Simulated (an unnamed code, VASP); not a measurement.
# CuTe2: VASP beside the unnamed code, part 2 of 2

One calculation is typed for both programs; each brings its own data sets. How far apart do they land? The two relaxations start from unlike cells of this crystal (the structure described is the unnamed code's start), so only their ends are compared.

VASP 6.6.1 and the unnamed code.

So far: Starting point; VASP: relaxation of cell and atoms, PBEsol with D3(BJ).

### Step 3. The unnamed code: relaxation of cell and atoms, PBEsol with D3(BJ)

Level of this step: the unnamed code beside VASP: Kohn-Sham DFT, plane waves, PBEsol with D3(BJ) (unnamed code).

The unnamed code runs on its default PAW (the set named soft_2) files.

Its own start cell and the same functional, mesh and smearing now go to the unnamed code, which takes its cutoff from its data sets.

Input file input.yaml:

```yaml
crystal:
  lattice:
    - [6.63827544, 0.0, 0.0]
    - [0.0, 6.63827544, 0.0]
    - [0.0, 0.0, 6.63827544]
  atoms:
    - { symbol: Cu, position: [0.5, 0.5, 0.0] }
    - { symbol: Cu, position: [0.5, 0.0, 0.5] }
    - { symbol: Cu, position: [0.0, 0.5, 0.5] }
    - { symbol: Cu, position: [0.0, 0.0, 0.0] }
    - { symbol: Te, position: [0.12029356, 0.87970644, 0.37970644] }
    - { symbol: Te, position: [0.87970644, 0.37970644, 0.12029356] }
    - { symbol: Te, position: [0.37970644, 0.12029356, 0.87970644] }
    - { symbol: Te, position: [0.62029356, 0.62029356, 0.62029356] }
    - { symbol: Te, position: [0.87970644, 0.12029356, 0.62029356] }
    - { symbol: Te, position: [0.12029356, 0.62029356, 0.87970644] }
    - { symbol: Te, position: [0.62029356, 0.87970644, 0.12029356] }
    - { symbol: Te, position: [0.37970644, 0.37970644, 0.37970644] }
kpoints:
  mp_grid: { grid: [6, 6, 6] }
hamiltonian:
  xc: pbesol
  dispersion: d3bj
scf:
  occupations: { method: gaussian, width: 0.1 }
output:
  forces: true
  stress: true
  eigenvalues: true
  write_density: true
  write_potential: true
  elf: true
  volumetric_format: npy
relax:
  adjacent_minimum: "off"
  f_tol: 0.005
  max_steps: 60
  cell: { stress_tol: 0.03 }
```

Command:

```sh
dft run input.yaml --threads 4 --pin off --max-ram 16384MiB --backend cpu --events-out ev --progress --plain --runs-dir out
```

Numbers of over 12 decimals in the logs are rounded to 6 here.

Output:

```text
Engine: dft, aarch64-unknown-linux-gnu
Pseudopotentials: kind: paw
Pseudopotential: Cu, paw, valence charge 19, recommended cutoff 420 eV (normal), Cu.paw
Pseudopotential: Te, paw, valence charge 16, recommended cutoff 420 eV (normal), Te.paw
Functional definition: PBEsol
  exchange = pbesol_x
  correlation = pbesol_c
Crystal: 12 atoms, lattice volume = 292.527 Å³
Basis set: ecut = 420 eV, 5743 PW (Γ), exchange–correlation on 90×90×90 points (8 copies of the dense FFT grid, shifted against one another)
Bands: 123, of which v1, the nominal top of the filled ones, is band 102 counted from 1 (101 counted from 0)
Symmetry: 24 space group operations
Space group: Pa-3 (ITA 205), of the structure as read, at distance tolerance 6.6e-5 Å
k-points: 24 of 216
Non-local potential: Cu, projectors of the file, l = 0: 3, l = 1: 2, l = 2: 3, l = 3: 1
Non-local potential: Te, projectors of the file, l = 0: 2, l = 1: 2, l = 2: 2, l = 3: 2
PAW form: soft (Blöchl's): semilocal exchange-correlation on the pseudo side does not see the compensation charge
PAW frozen core: Cu, regenerated for the run's functional, and the local potential with it (the file was generated under x = pbe(κ = 0.804, μ = 0.219515), c = pbe(β = 0.066725))
PAW frozen core: Te, regenerated for the run's functional, and the local potential with it (the file was generated under x = pbe(κ = 0.804, μ = 0.219515), c = pbe(β = 0.066725))
PAW one-centre angular grid: Cu, 590 points (default); XC on 64 Gauss nodes
PAW one-centre angular grid: Te, 590 points (default); XC on 64 Gauss nodes
Initial density: superposition of atomic densities (neutral atoms: chi_scale 0, normalization atom), corrected by the library's trained network
Initial wavefunctions: pseudopotential atomic-orbital guess
Functional: x = pbesol(κ = 0.804, μ = 0.123457), c = pbesol(β = 0.046)
SCF iter   1: F=—  HF=-81572.563179 eV  |F-HF|=—  |Δ(HF+E_count)|=         —  Δρ=9.03e-3  dr2=1.56e-1  ethr=1.77e-3  ⟨swp⟩=6.1  Hψ=11059  notcnv=0  defer=160
preconditioner: auto → Kerker (q_TF=auto, 2.569 Å⁻¹)  [metal: Δε(μ)=0.046 eV  Ē_g=8.437 eV  σ=0.100 eV  W_gap=0.25  n_scr=80 (ndim 8)  ℏωp=20.8 eV  f_vac=0.000  D(μ)=6.55/eV (n_scr^D=32)]
SCF iter   2: F=—  HF=-81572.534179 eV  |F-HF|=—  |Δ(HF+E_count)|=   2.90e-2  Δρ=1.71e-3  dr2=1.10e-2  ethr=7.63e-5  ⟨swp⟩=2.0  Hψ=4612  notcnv=0  defer=186
SCF iter   3: F=—  HF=-81572.531667 eV  |F-HF|=—  |Δ(HF+E_count)|=   2.51e-3  Δρ=1.36e-3  dr2=6.97e-3  ethr=5.41e-6  ⟨swp⟩=2.3  Hψ=4563  notcnv=0  defer=186
SCF iter   4: F=—  HF=-81572.530074 eV  |F-HF|=—  |Δ(HF+E_count)|=   1.59e-3  Δρ=3.06e-4  dr2=5.10e-4  ethr=3.42e-6  ⟨swp⟩=2.0  Hψ=3109  notcnv=0  defer=186
SCF iter   5: F=—  HF=-81572.530079 eV  |F-HF|=—  |Δ(HF+E_count)|=   4.65e-6  Δρ=1.26e-4  dr2=6.01e-5  ethr=2.50e-7  ⟨swp⟩=2.0  Hψ=3708  notcnv=0  defer=186
SCF iter   6: F=—  HF=-81572.530060 eV  |F-HF|=—  |Δ(HF+E_count)|=   1.88e-5  Δρ=2.61e-5  dr2=2.75e-6  ethr=2.95e-8  ⟨swp⟩=3.0  Hψ=4759  notcnv=0  defer=186
SCF iter   7: F=—  HF=-81572.530061 eV  |F-HF|=—  |Δ(HF+E_count)|=   7.23e-7  Δρ=1.24e-5  dr2=4.94e-7  ethr=1.35e-9  ⟨swp⟩=2.0  Hψ=5054  notcnv=0  defer=186
SCF iter   8: F=-81572.530061 eV  HF=-81572.530061 eV  |F-HF|=1.25e-8  |Δ(HF+E_count)|=   8.52e-8  Δρ=2.42e-6  dr2=2.47e-8  ethr=4.90e-11  ⟨swp⟩=16.2  Hψ=22993  notcnv=0
SCF 1 converged in 8 iterations: F = -81572.530061 eV  dr2 = 2.47e-8
  greatest PAW one-centre occupation: 1.000 electrons in one spin orbital (limit 2), on the Cu atom at site 3 (counted from 0), in its partial waves of l = 0
relax step   1: F+E_penalty+E_count = -81572.53006108 eV  Δ(F+E_penalty+E_count) = +0.000e0 eV  max|allowed force component| = 1.562e-1 eV/Å  Δτ_max = 0.0000 Å  P = -5.737 GPa  Ω = 292.527 Å³  (8 SCF iters, dr2 threshold 1.00e-7 eV, accepted)
Crystal: 12 atoms, lattice volume = 251.790 Å³
Basis set: ecut = 420 eV, 4945 PW (Γ), exchange–correlation on 90×90×90 points (8 copies of the dense FFT grid, shifted against one another)
Initial density: handed on by an earlier stage of this run
Initial wavefunctions: those handed on with the density
iter 1 solved again at ethr=6.07e-4 eV; its pass at ethr=3.10e-3 eV (dr2=1.24e0 eV) is discarded
SCF iter   1: F=—  HF=-81573.259918 eV  |F-HF|=—  |Δ(HF+E_count)|=         —  Δρ=2.70e-2  dr2=1.24e0  ethr=6.07e-4  ⟨swp⟩=2.3  Hψ=15208  notcnv=0
preconditioner: auto → Kerker (q_TF=auto, 2.634 Å⁻¹)  [metal: Δε(μ)=0.054 eV  Ē_g=9.128 eV  σ=0.100 eV  W_gap=0.29  n_scr=80 (ndim 8)  ℏωp=22.4 eV  f_vac=0.000  D(μ)=5.61/eV (n_scr^D=32)]
SCF iter   2: F=—  HF=-81573.098370 eV  |F-HF|=—  |Δ(HF+E_count)|=   1.62e-1  Δρ=5.63e-3  dr2=7.12e-2  ethr=6.07e-4  ⟨swp⟩=2.0  Hψ=4125  notcnv=0
SCF iter   3: F=—  HF=-81573.076121 eV  |F-HF|=—  |Δ(HF+E_count)|=   2.22e-2  Δρ=3.67e-3  dr2=3.09e-2  ethr=3.49e-5  ⟨swp⟩=2.0  Hψ=4012  notcnv=0
[...]
basis re-selected at this cell: Δ(F+E_penalty+E_count) = +9.126e-3 eV, ΔP = +0.003 GPa vs the last step (what re-selecting the basis moved, of the pressure what is left beyond the Pulay correction that the steps carried, after the strain that the cell walked since its last selection, with what the two solves' SCF thresholds leave and, on support functions, any second-order correction that the steps lacked; it is no m [...]
SCF converged after 8 iterations
Free energy (F): -81573.213644 eV
Harris-Foulkes:  -81573.213644 eV  (|F-HF|=2.91e-11)
Internal energy: -81573.184397 eV  (E = F + TS)
E sigma→0 (E₀):  -81573.199021 eV
Entropy (-TS):   -0.029246 eV (-2.437 meV/atom)
Fermi energy:    13.050272 eV
--- Per-component energies (eV) ---
  E_band       = -3360.807682
  E_kinetic    = 2659.382758
  E_local      = -28440.759516  (includes V_loc(G=0)·N_el)
  E_nonlocal   = -883.392415
  E_hartree    = 14732.671522
  E_xc         = -1349.450746
  E_vxc        = -1303.398271  (∫ρ·V_xc dr)
  E_paw        = -43193.377309  (= ΣΔE_a)
  E_vpaw       = -4857.983027  (= ΣTr[D̂ρ^β])
  E_aug_tail   = -0.000539  (compensation charges beyond the density's cutoff)
  E_ewald      = -25096.100201
  E_disp       = -5.981282  (pairwise vdW)
  E_core_change = 3.823330  (= ΣΔE_core)
  E_smearing   = -0.029246  (= −TS)
  E_closure    = -0.000000  (closes the sum)
  Σ components = -81573.213644   (vs F -81573.213644, Δ=0.00e0)
--- Forces (eV/Å), atoms counted from 1 ---
  atom   1  Cu    -0.00000000    -0.00000000    -0.00000000
  atom   2  Cu    -0.00000000    -0.00000000     0.00000000
  atom   3  Cu     0.00000000     0.00000000     0.00000000
  atom   4  Cu     0.00000000     0.00000000     0.00000000
  atom   5  Te     0.00016894    -0.00016894    -0.00016894
  atom   6  Te    -0.00016894    -0.00016894     0.00016894
  atom   7  Te    -0.00016894     0.00016894    -0.00016894
  atom   8  Te     0.00016894     0.00016894     0.00016894
  atom   9  Te    -0.00016894     0.00016894     0.00016894
  atom  10  Te     0.00016894     0.00016894    -0.00016894
  atom  11  Te     0.00016894    -0.00016894     0.00016894
  atom  12  Te    -0.00016894    -0.00016894    -0.00016894
  max |Σ_I F_I| component: 2.09e-18 eV/Å
--- Stress (GPa, compression-positive) ---
        0.002098      -0.000000       0.000000
       -0.000000       0.002098       0.000000
        0.000000       0.000000       0.002098
  P = ⅓ Tr σ = 0.0021 GPa (0.021 kbar)
--- Band table (eV; the first three rows and the last of 24) ---
  k-point 0: bands = [... 98 lower, 11.0811, 12.6205, 13.1945, 13.1945, 13.1945, 14.3463, 14.3463, 15.4445, ... 17 higher]
  k-point 1: bands = [... 98 lower, 11.4455, 12.3773, 13.3706, 13.4641, 13.5732, 13.6428, 14.2985, 15.0396, ... 17 higher]
  k-point 2: bands = [... 98 lower, 11.3833, 12.4042, 12.8683, 13.3858, 13.9230, 14.0583, 14.0812, 14.5787, ... 17 higher]
  k-point 23: bands = [... 98 lower, 10.9524, 10.9524, 12.8414, 12.8414, 12.8414, 12.8414, 13.7317, 13.7317, ... 17 higher]
--- Relaxed structure (5 steps of the walk, 5 accepted, 1 SCFs on fresh bases) ---
  F+E_penalty+E_count = -81573.21364389 eV   max|allowed force component| = 1.689e-4 eV/Å   (the final SCF, on the basis selected at the relaxed cell)
  cell:  # Å, volume = 262.9351 Å³
    - [6.406432, 0, 0]
    - [0, 6.406432, 0.0]
    - [0, 0.0, 6.406432]
  atoms:
    - { symbol: Cu, position: [0.5, 0.5, -2.3954462279921196e-19] }
    - { symbol: Cu, position: [0.5, 0, 0.5] }
    - { symbol: Cu, position: [-4.790892455984229e-19, 0.5, 0.5] }
    - { symbol: Cu, position: [-4.790892455984226e-19, 0, -2.395446227992118e-19] }
    - { symbol: Te, position: [0.127077, 0.872923, 0.372923] }
    - { symbol: Te, position: [0.872923, 0.372923, 0.127077] }
    - { symbol: Te, position: [0.372923, 0.127077, 0.872923] }
    - { symbol: Te, position: [0.627077, 0.627077, 0.627077] }
    - { symbol: Te, position: [0.872923, 0.127077, 0.627077] }
    - { symbol: Te, position: [0.127077, 0.627077, 0.872923] }
    - { symbol: Te, position: [0.627077, 0.872923, 0.127077] }
    - { symbol: Te, position: [0.372923, 0.372923, 0.372923] }
```

Elapsed: 1.9 min, on 4 threads of Arm Neoverse V1, shared host; peak memory 1.4 GiB.

### Step 4. Side by side

Known differences besides the potentials themselves: the data sets hold 204 valence electrons in the unnamed code (on its default PAW (the set named soft_2) files) and 92 in VASP; the cutoff is 420 eV in the unnamed code and 600 eV in VASP; the unnamed code makes its cores anew for this functional, VASP keeps those of its PBE data sets; the unnamed code adds a Pulay correction to the stress that steers its cell, VASP none. Total energies have different zeros and are not compared.

The two programs side by side:

```
                                         quantity  unnamed   VASP  difference
                                      volume (Å³)  262.94  263.53     -0.23 %
edge a after relaxation, in the typed setting (Å)   6.406   6.411     -0.08 %
```

### Step 5. The unnamed code: relaxation of cell and atoms, BLYP with D3(BJ)

The relaxed volume is the usual yardstick between codes: in a stiff, nearly cubic crystal its relative difference is about their pressure difference at one cell divided by the bulk modulus.

The two relaxations start from unlike cells of this crystal, so only their ends are compared.

Changes to input.yaml since step 3:

```diff
@@ -21,3 +21,3 @@
 hamiltonian:
-  xc: pbesol
+  xc: blyp
   dispersion: d3bj
```

Output:

```text
[...]
Crystal: 12 atoms, lattice volume = 292.527 Å³
Basis set: ecut = 420 eV, 5743 PW (Γ), exchange–correlation on 90×90×90 points (8 copies of the dense FFT grid, shifted against one another)
Bands: 123, of which v1, the nominal top of the filled ones, is band 102 counted from 1 (101 counted from 0)
Symmetry: 24 space group operations
[...]
k-points: 24 of 216
[...]
- { symbol: Te, position: [0.123763, 0.876237, 0.376237] }
    - { symbol: Te, position: [0.876237, 0.376237, 0.123763] }
    - { symbol: Te, position: [0.376237, 0.123763, 0.876237] }
    - { symbol: Te, position: [0.623763, 0.623763, 0.623763] }
    - { symbol: Te, position: [0.876237, 0.123763, 0.623763] }
    - { symbol: Te, position: [0.123763, 0.623763, 0.876237] }
    - { symbol: Te, position: [0.623763, 0.876237, 0.123763] }
    - { symbol: Te, position: [0.376237, 0.376237, 0.376237] }
[key lines of the parts left out:]
SCF converged after 7 iterations
Free energy (F): -82526.652351 eV
Fermi energy:    12.211478 eV
P = ⅓ Tr σ = -0.0004 GPa (-0.004 kbar)
```

The job ended after 1.9 min (4 threads of Arm Neoverse V1, shared host; peak memory 1.4 GiB).

### Step 6. VASP: relaxation of cell and atoms, BLYP with D3(BJ)

Its own start cell and the same functional (in two slightly different forms), mesh and smearing now go to VASP, with its own data sets.

Input file INCAR:

```
SYSTEM = CuTe2
PREC = Accurate
ENCUT = 600
EDIFF = 1E-07
NELM = 120
ISMEAR = 0
SIGMA = 0.1
LREAL = .FALSE.
ALGO = Normal
GGA = B5
ALDAX = 1
AGGAX = 1
AGGAC = 1
ALDAC = 0
IVDW = 12
VDW_S6 = 1
VDW_S8 = 2.6996
VDW_A1 = 0.4298
VDW_A2 = 4.2359
NBANDS = 58
LASPH = .TRUE.
LORBIT = 11
LWAVE = .FALSE.
LCHARG = .FALSE.
ISIF = 3
IBRION = 2
NSW = 80
EDIFFG = -0.005
GGA_COMPAT = .FALSE.
NELMIN = 4
KPAR = 2
```

Input file POSCAR:

```
CuTe2
1.0
    6.5802696115      0.0000000000      0.0000000000
    0.0000000000      6.5802696115      0.0000000000
    0.0000000000      0.0000000000      6.5802696115
Cu Te
4 8
Direct
    0.5000000753      0.5000000753      0.0000000753
    0.5000000753      0.0000000753      0.5000000753
    0.0000000753      0.5000000753      0.5000000753
    0.0000000753      0.0000000753      0.0000000753
    0.1237541435      0.8762460071      0.3762460071
    0.8762460071      0.3762460071      0.1237541435
    0.3762460071      0.1237541435      0.8762460071
    0.6237541435      0.6237541435      0.6237541435
    0.8762460071      0.1237541435      0.6237541435
    0.1237541435      0.6237541435      0.8762460071
    0.6237541435      0.8762460071      0.1237541435
    0.3762460071      0.3762460071      0.3762460071
```

Input file KPOINTS:

```
Automatic mesh
0
Gamma
6 6 6
0 0 0
```

The projector-augmented-wave data sets are Cu and Te (PBE family, release 64).

Command:

```sh
mpirun -np 2 vasp_std
```

Output:

```text
[banner, memory and clock lines left out]
running    2 mpi-ranks, on    1 nodes
[...]
[... a notice as in an earlier step ...]

 LDA part: xc-table for (Slater(with rela. corr.)+VWN5), standard interpolation
 POSCAR, INCAR and KPOINTS ok, starting setup
[...]
entering main loop
       N       E                     dE             d eps       ncg     rms          rms(c)
DAV:   1     0.834041109733E+03    0.83404E+03   -0.38801E+04  2784   0.182E+03
DAV:   2     0.837999038332E+02   -0.75024E+03   -0.72766E+03  2800   0.407E+02
DAV:   3    -0.264266828457E+02   -0.11023E+03   -0.10385E+03  3688   0.174E+02
DAV:   4    -0.345865706855E+02   -0.81599E+01   -0.80023E+01  4280   0.471E+01
[...]
DAV:  16    -0.311243578350E+02    0.60021E-05   -0.19327E-05  4458   0.639E-02    0.729E-03
DAV:  17    -0.311243589712E+02   -0.11362E-05   -0.42146E-06  4284   0.243E-02    0.679E-03
DAV:  18    -0.311243590249E+02   -0.53733E-07   -0.16537E-07  1628   0.246E-03
   1 F= -.44915678E+02 E0= -.44900884E+02  d E =-.449157E+02
[...]
DAV:  10    -0.311356692001E+02    0.10471E-06   -0.49130E-08  1440   0.256E-03    0.921E-04
DAV:  11    -0.311356691240E+02    0.76148E-07   -0.14106E-07  1434   0.164E-03
   2 F= -.44915621E+02 E0= -.44900811E+02  d E =0.563079E-04
 trial-energy change:    0.000056  1 .order    0.000016   -0.000056    0.000088
 step:   0.3915(harm=  0.3915)  dis= 0.00001  next Energy=   -44.915689 (dE=-0.110E-04)
[...]
N       E                     dE             d eps       ncg     rms          rms(c)
DAV:   1    -0.311290864998E+02    0.65827E-02   -0.46921E-03  3354   0.102E+00    0.146E-01
DAV:   2    -0.311290523456E+02    0.34154E-04   -0.34326E-03  3260   0.131E+00    0.993E-02
DAV:   3    -0.311288104400E+02    0.24191E-03   -0.10119E-03  3256   0.766E-01    0.286E-02
DAV:   4    -0.311287987275E+02    0.11712E-04   -0.52409E-05  3468   0.370E-02    0.148E-02
DAV:   5    -0.311287977302E+02    0.99736E-06   -0.74988E-06  4100   0.617E-02    0.467E-03
DAV:   6    -0.311287980308E+02   -0.30065E-06   -0.23461E-06  3198   0.650E-03    0.261E-03
DAV:   7    -0.311287979393E+02    0.91557E-07   -0.16219E-07  1464   0.647E-03
   3 F= -.44915666E+02 E0= -.44900865E+02  d E =0.118362E-04
[...]
reached required accuracy - stopping structural energy minimisation
```

Parts of OUTCAR (step 6):

```text
 Edisp (eV)  -13.77995

 Edisp (eV)  -13.78687

  Total      -0.04439    -0.04439    -0.04439    -0.00000     0.00000     0.00000
  in kB      -0.24955    -0.24955    -0.24955    -0.00000     0.00000     0.00000
  external pressure =       -0.25 kB  Pullay stress =        0.00 kB

 POSITION                                       TOTAL-FORCE (eV/Angst)
 -----------------------------------------------------------------------------------
      3.29049      3.29049      0.00000         0.000000     -0.000000      0.000000
      3.29049      0.00000      3.29049        -0.000000     -0.000000      0.000000
      0.00000      3.29049      3.29049        -0.000000     -0.000000      0.000000
      0.00000      0.00000      0.00000         0.000000     -0.000000      0.000000
      0.81443      5.76654      2.47606        -0.000218      0.000218      0.000218
      5.76654      2.47606      0.81443         0.000218      0.000218     -0.000218
      2.47606      0.81443      5.76654         0.000218     -0.000218      0.000218
      4.10492      4.10492      4.10492        -0.000218     -0.000218     -0.000218
      5.76654      0.81443      4.10492         0.000218     -0.000218     -0.000218
      0.81443      4.10492      5.76654        -0.000218     -0.000218      0.000218
      4.10492      5.76654      0.81443        -0.000218      0.000218     -0.000218
      2.47606      2.47606      2.47606         0.000218      0.000218      0.000218
 -----------------------------------------------------------------------------------
    total drift:                               -0.000233     -0.000162     -0.000763

  FREE ENERGIE OF THE ION-ELECTRON SYSTEM (eV)
  ---------------------------------------------------
  free  energy   TOTEN  =       -44.9156657050 eV

  energy  without entropy=      -44.8860645410  energy(sigma->0) =      -44.90086512

[... 2 parts as in an earlier step ...]

[... 2 further parts left out ...]
[key lines of the parts left out:]
E-fermi :   7.9537
```

### Step 7. Side by side

What differs besides the data sets and the points named for the pairs above, as far as they apply: the data sets hold 204 valence electrons in the unnamed code (on its default PAW (the set named soft_2) files) and 92 in VASP; VASP's log shows a relativistic correction to its local exchange, the unnamed code's none. Total energies have different zeros and are not compared.

Compared:

```
                                         quantity  unnamed   VASP  difference
                                      volume (Å³)  283.67  285.02     -0.47 %
edge a after relaxation, in the typed setting (Å)   6.571   6.581     -0.16 %
```

### Step 8. What came out

| Property | Result |
| --- | --- |
| difference in volume (relaxation of cell and atoms, PBEsol with D3(BJ)) | -0.23 % |
| difference in volume (relaxation of cell and atoms, BLYP with D3(BJ)) | -0.47 % |

What this shows: The difference in volume is -0.47 % (relaxation of cell and atoms, BLYP with D3(BJ)), within the 1.2 % picked in this series as the mark of a large difference, as far as the stopping tolerances let one tell. The data sets hold unlike numbers of valence electrons (204 in the unnamed code and 92 in VASP), so part of the differences may come from the potentials. Such differences can come from data sets, numerical settings and the points named under the comparisons, not from the functional's error against experiment.

[Lines on the potential files, build, host, timing and source positions are cut from VASP's logs without a mark.]

[Logs are printed without paths, hosts, clocks, repeated set-up lines and the standing remarks that a program may print on its own settings, such as how far it seeks lower states.]

[Hosts, paths, dates, database ids (printed as entryN), source tags and the programs' standing remarks are cut or masked in the printed files.]

[VASP runs that did not converge can be left out without a line of their own.]
